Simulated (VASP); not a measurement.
# BaLiF3 (P4/mmm) in VASP: notebook

Runs on BaLiF3. Level: PBEsol. Tasks: single point.

Everything below comes from runs of VASP 6.6.1. Logs are shortened: lines on timing, memory, paths and dates and some standing lists are left out, and cuts for length are marked.

### 1 Starting point

The structure is tetragonal, space group P4/mmm (No. 123). The conventional cell has a = 3.753 Å, b = 3.753 Å, c = 4.504 Å, α = 90.00°, β = 90.00°, γ = 90.00°. Ba (site symmetry 4/mmm) is surrounded by 12 F at 2.65 to 2.93 Å. Around Li (site symmetry 4/mmm) lie 4 F at 1.88 Å. Around F (site symmetry mmm) lie 2 Li at 1.88 Å. F (site symmetry 4/mmm) has 2 Li at 2.25 Å as nearest neighbours.

The cell comes from a database or a generator and needn't be the stable form of this composition.

### 2 Single point, PBEsol

Input file INCAR:

```
SYSTEM = BaLiF3
PREC = Accurate
ENCUT = 520
EDIFF = 1E-6
ISMEAR = 0
SIGMA = 0.05
LREAL = .FALSE.
LASPH = .TRUE.
NELM = 60
ALGO = Normal
ISIF = 2
LWAVE = .FALSE.
LCHARG = .FALSE.
GGA = PS
NBANDS = 25
```

Input file KPOINTS:

```
Automatic mesh
0
G
  6 6 6
  0 0 0
```

Input file POSCAR:

```
BaLiF3
1.0
    3.7533990274      0.0000000000      0.0000000000
    0.0000000000      3.7533990274      0.0000000000
    0.0000000000      0.0000000000      4.5040788328
Ba Li F
1 1 3
Direct
    0.0000000000      0.0000000000      0.0000000000
    0.5000000000      0.5000000000      0.5000000000
    0.0000000000      0.5000000000      0.5000000000
    0.5000000000      0.5000000000      0.0000000000
    0.5000000000      0.0000000000      0.5000000000
```

Potentials or basis: VASP PAW PBE potentials, release 64 (Ba_sv, Li_sv, F).

Command:

```sh
cat potpaw_PBE.64/Ba_sv/POTCAR potpaw_PBE.64/Li_sv/POTCAR potpaw_PBE.64/F/POTCAR > POTCAR
mpirun -np 1 vasp_std > vasp.out
```

OUTCAR:

```text
SYSTEM = BaLiF3
   PREC = Accurate
   ENCUT = 520
   EDIFF = 1E-6
   ISMEAR = 0
   LREAL = .FALSE.
   LASPH = .TRUE.
   NELM = 60
   ISIF = 2
   GGA = PS

 ion  position               nearest neighbor table
   1  0.000  0.000  0.000-   4 2.65   4 2.65   4 2.65   4 2.65   5 2.93   3 2.93   3 2.93   3 2.93
                             5 2.93   5 2.93   5 2.93   3 2.93   2 3.48   2 3.48   2 3.48   2 3.48
   2  0.500  0.500  0.500-   3 1.88   5 1.88   5 1.88   3 1.88   4 2.25   4 2.25   1 3.48   1 3.48
                             1 3.48   1 3.48   1 3.48   1 3.48   1 3.48   1 3.48
   3  0.000  0.500  0.500-   2 1.88   2 1.88   1 2.93   1 2.93   1 2.93   1 2.93
   4  0.500  0.500  0.000-   2 2.25   2 2.25   1 2.65   1 2.65   1 2.65   1 2.65
   5  0.500  0.000  0.500-   2 1.88   2 1.88   1 2.93   1 2.93   1 2.93   1 2.93

  LATTYP: Found a simple tetragonal cell.
 ALAT       =     3.7533990274
 C/A-ratio  =     1.2000000000

  Lattice vectors:

 A1 = (   3.7533990274,   0.0000000000,   0.0000000000)
 A2 = (   0.0000000000,   3.7533990274,   0.0000000000)
 A3 = (   0.0000000000,   0.0000000000,   4.5040788328)

Analysis of symmetry for initial positions (statically):
=====================================================================
 Subroutine PRICEL returns:
 Original cell was already a primitive cell.

 Routine SETGRP: Setting up the symmetry group for a
 simple tetragonal supercell.

 Subroutine GETGRP returns: Found 16 space group operations
 (whereof 16 operations were pure point group operations)
 out of a pool of 16 trial point group operations.

The static configuration has the point symmetry D_4h.

Analysis of symmetry for dynamics (positions and initial velocities):
=====================================================================
 Subroutine PRICEL returns:
 Original cell was already a primitive cell.

 Routine SETGRP: Setting up the symmetry group for a
 simple tetragonal supercell.

 Subroutine GETGRP returns: Found 16 space group operations
 (whereof 16 operations were pure point group operations)
 out of a pool of 16 trial point group operations.

The dynamic configuration has the point symmetry D_4h.

 Subroutine INISYM returns: Found 16 space group operations
 (whereof 16 operations are pure point group operations),
 and found     1 'primitive' translations

----------------------------------------------------------------------------------------

                                     Primitive cell

  volume of cell :      63.4535

  direct lattice vectors                    reciprocal lattice vectors
     3.753399027  0.000000000  0.000000000     0.266425177  0.000000000  0.000000000
     0.000000000  3.753399027  0.000000000     0.000000000  0.266425177  0.000000000
     0.000000000  0.000000000  4.504078833     0.000000000  0.000000000  0.222020981

  length of vectors
     3.753399027  3.753399027  4.504078833     0.266425177  0.266425177  0.222020981

  position of ions in fractional coordinates (direct lattice)
     0.000000000  0.000000000  0.000000000
     0.500000000  0.500000000  0.500000000
     0.000000000  0.500000000  0.500000000
     0.500000000  0.500000000  0.000000000
     0.500000000  0.000000000  0.500000000

  ion indices of the primitive-cell ions
   primitive index   ion index
                 1           1
                 2           2
                 3           3
                 4           4
                 5           5

----------------------------------------------------------------------------------------

 KPOINTS: Automatic mesh

Automatic generation of k-mesh.
 Grid dimensions read from file:
 generate k-points for:    6    6    6

 Generating k-lattice:

  Cartesian coordinates                     Fractional coordinates (reciprocal lattice)
     0.044404196  0.000000000  0.000000000     0.166666667  0.000000000  0.000000000
     0.000000000  0.044404196  0.000000000     0.000000000  0.166666667  0.000000000
     0.000000000  0.000000000  0.037003497     0.000000000  0.000000000  0.166666667

  Length of vectors
     0.044404196  0.044404196  0.037003497

  Shift w.r.t. Gamma in fractional coordinates (k-lattice)
     0.000000000  0.000000000  0.000000000

 Subroutine IBZKPT returns following result:
 ===========================================

 Found     40 irreducible k-points:

 Following reciprocal coordinates:
            Coordinates               Weight
  0.000000  0.000000  0.000000      1.000000
  0.166667  0.000000  0.000000      4.000000
  0.333333  0.000000  0.000000      4.000000
  0.500000  0.000000  0.000000      2.000000
  0.166667  0.166667  0.000000      4.000000
  0.333333  0.166667  0.000000      8.000000
[... 16 lines left out ...]
  0.333333  0.000000  0.333333      8.000000
  0.500000  0.000000  0.333333      4.000000
 [... further k-points ...]
   k-points           NKPTS =     40   k-points in BZ     NKDIM =     40   number of bands    NBANDS=     25
   number of dos      NEDOS =    301   number of ions     NIONS =      5
   total plane-waves  NPLWV =  28224
   dimension x,y,z NGX =    28 NGY =   28 NGZ =   36
   dimension x,y,z NGXF=    56 NGYF=   56 NGZF=   72
   ions per type =               1   1   3
   NGX,Y,Z   is equivalent  to a cutoff of  12.40, 12.40, 13.29 a.u.
   NGXF,Y,Z  is equivalent  to a cutoff of  24.80, 24.80, 26.58 a.u.
 SYSTEM =  BaLiF3
   PREC   = accura    normal or accurate (medium, high low for compatibility)
   ISTART =      0    job   : 0-new  1-cont  2-samecut
   ICHARG =      2    charge: 1-file 2-atom 10-const
   ISPIN  =      1    spin polarized calculation?
   LNONCOLLINEAR =      F non collinear calculations
   LSORBIT =      F    spin-orbit coupling
   LASPH  =      T    aspherical Exc in radial PAW
   ENCUT  =  520.0 eV  38.22 Ry    6.18 a.u.   6.98  6.98  8.37*2*pi/ulx,y,z
   NELM   =     60;   NELMIN=  2; NELMDL= -5     # of ELM steps
   EDIFF  = 0.1E-05   stopping-criterion for ELM
   LREAL  =      F    real-space projection
   EDIFFG = 0.1E-04   stopping-criterion for IOM
   NSW    =      0    number of steps for IOM
   IBRION =     -1    ionic relax: 0-MD 1-quasi-New 2-CG
   NFREE  =      0    steps in history (QN), initial steepest desc. (CG)
   ISIF   =      2    stress and relaxation
   ISYM   =      2    0-nonsym 1-usesym 2-fastsym
   POTIM  = 0.5000    time-step for ionic-motion
   TEBEG  =    0.0;   TEEND  =   0.0 temperature during run
   PSTRESS=    0.0 pullay stress
   NELECT =      34.0000    total number of electrons
   NUPDOWN=      -1.0000    fix difference up-down
   EMIN   =  10.00;   EMAX   =-10.00  energy-range for DOS
   EFERMI =   0.00;   METHOD = LEGACY
   ISMEAR =     0;   SIGMA  =   0.05  broadening in eV -4-tet -1-fermi 0-gaus
   EFERMI_NEDOS =   21; number of points for ismear=-14 and -15
   IALGO  =     38    algorithm
   IMIX   =      4    mixing-type and parameters
     AMIX     =   0.40;   BMIX     =  1.00
     AMIX_MAG =   1.60;   BMIX_MAG =  1.00
  volume/ion in A,a.u.               =      12.69        85.64
  Fermi-wavevector in a.u.,A,eV,Ry     =   1.329687  2.512743 24.056007  1.768067
  Thomas-Fermi vector in A             =   2.458830
   LORBIT       =      0    0 simple, 1 ext, 2 COOP (PROOUT), +10 PAW based schemes
   GGA     = PS    functional components
   LHFCALC =     F    Hartree Fock is set to
   AEXX    =    0.0000 exact exchange contribution
   IVDW    =     0    specifies the selected vdW correction
   LEPSILON=     F    determine dielectric tensor
   LRPA    =     F    only Hartree local field effects (RPA)
 non-spin polarized calculation
 Gauss-broadening in eV      SIGMA  =   0.05
  energy-cutoff  :      520.00
  volume of cell :       63.45
 maximum number of plane-waves:      1726
 NGX is ok and might be reduce to    28
   NGX = 13   NGY = 13   NGZ = 17

 number of electron      33.9999955 magnetization

 Free energy of the ion-electron system (eV)
  ---------------------------------------------------
  ext. energy  EPLUGINS =         0.00000000
  ---------------------------------------------------
  free energy    TOTEN  =       -27.10005432 eV

  energy without entropy =      -27.10005432  energy(sigma->0) =      -27.10005432

 E-fermi :   0.4407     XC(G=0): -10.3561

 val. band max:        0.1436817898   @ k =   0.5000   0.5000   0.5000
 cond. band min:       4.9157115604   @ k =   0.0000   0.0000   0.0000
 fundamental gap:      4.7720297707
 Fermi energy:         0.4406858127

 k-point     1 :       0.0000    0.0000    0.0000
  band No.  band energies     occupation
      1     -40.4179      2.00000
      2     -24.4208      2.00000
      3     -20.4304      2.00000
      4     -19.8126      2.00000
      5     -19.2504      2.00000
      6      -9.4758      2.00000
[... 17 lines left out ...]
     24      14.1241      0.00000
     25      16.2940      0.00000

 k-point     2 :       0.1667    0.0000    0.0000
  band No.  band energies     occupation
      1     -40.4170      2.00000
      2     -24.3565      2.00000
      3     -20.5102      2.00000
      4     -19.7859      2.00000
      5     -19.3058      2.00000
      6      -9.4078      2.00000
[... 17 lines left out ...]
     24      14.4299      0.00000
     25      15.6428      0.00000

 k-point     3 :       0.3333    0.0000    0.0000
  band No.  band energies     occupation
      1     -40.4153      2.00000
      2     -24.2180      2.00000
      3     -20.6849      2.00000
      4     -19.7087      2.00000
      5     -19.4357      2.00000
      6      -9.3932      2.00000
[... 552 lines left out ...]
 k-point    23 :       0.3333    0.0000    0.3333
  band No.  band energies     occupation
      1     -40.4150      2.00000
      2     -24.1866      2.00000
      3     -20.6727      2.00000
      4     -19.7874      2.00000
      5     -19.4416      2.00000
      6      -9.4929      2.00000
[... 17 lines left out ...]
     24      13.2829      0.00000
     25      14.1570      0.00000

 k-point    24 :       0.5000    0.0000    0.3333
  band No.  band energies     occupation
      1     -40.4141      2.00000
      2     -24.1156      2.00000
      3     -20.7617      2.00000
      4     -19.6694      2.00000
      5     -19.5756      2.00000
      6      -9.5732      2.00000
[... 17 lines left out ...]
     24      13.3977      0.00000
     25      14.7677      0.00000

 [... further k-points ...]

------------------------ aborting loop because EDIFF is reached ----------------------------------------

  FORCE on cell =-STRESS in cart. coord.  units (eV):
  Direction    XX          YY          ZZ          XY          YZ          ZX
  --------------------------------------------------------------------------------------
  -------------------------------------------------------------------------------------
  Total        3.0107963      3.0107963     -4.0260813      0.0000000      0.0000000      0.0000000
  in kB       76.0215110     76.0215110   -101.6570891      0.0000000      0.0000000      0.0000000
  external PRESSURE =      16.7953110 kB  Pullay stress =       0.0000000 kB

 VOLUME and BASIS-vectors are now :
 -----------------------------------------------------------------------------
  energy-cutoff  :      520.00
  volume of cell :       63.45
      direct lattice vectors                 reciprocal lattice vectors
     3.753399027  0.000000000  0.000000000     0.266425177  0.000000000  0.000000000
     0.000000000  3.753399027  0.000000000     0.000000000  0.266425177  0.000000000
     0.000000000  0.000000000  4.504078833     0.000000000  0.000000000  0.222020981

 POSITION                                       TOTAL-FORCE (eV/Angst)
 -----------------------------------------------------------------------------------
      0.00000      0.00000      0.00000         0.000000      0.000000      0.000000
      1.87670      1.87670      2.25204         0.000000      0.000000      0.000000
      0.00000      1.87670      2.25204         0.000000      0.000000      0.000000
      1.87670      1.87670      0.00000         0.000000      0.000000      0.000000
      1.87670      0.00000      2.25204         0.000000      0.000000      0.000000
 -----------------------------------------------------------------------------------
    total drift:                                0.000000      0.000000      0.000000

  FREE ENERGIE OF THE ION-ELECTRON SYSTEM (eV)
  ---------------------------------------------------
  free  energy   TOTEN  =       -27.1000543214 eV

  energy  without entropy=      -27.1000543214  energy(sigma->0) =      -27.10005432
```

Wall time 75 s (1 thread of AMD EPYC 7R43 (Zen 3), shared host); peak memory 0.16 GiB.

Results:

```yaml
Free_energy: -27.1001 eV
Band_gap_on_the_k_mesh: 4.77 eV, indirect (least direct gap 5.15 eV)
```

Caveat: the cutoff is under 1.25 times the usual one of these potentials, so pressure, stress and relaxed cells hold a basis-set (Pulay) error; the PAW data sets were made with another functional, which shifts forces and pressure a little; spin-orbit coupling is left out, which moves the levels of the heavy elements. As with any semilocal functional, this PBEsol gap is likely too small.

(Part 1 of 2 ends here.)
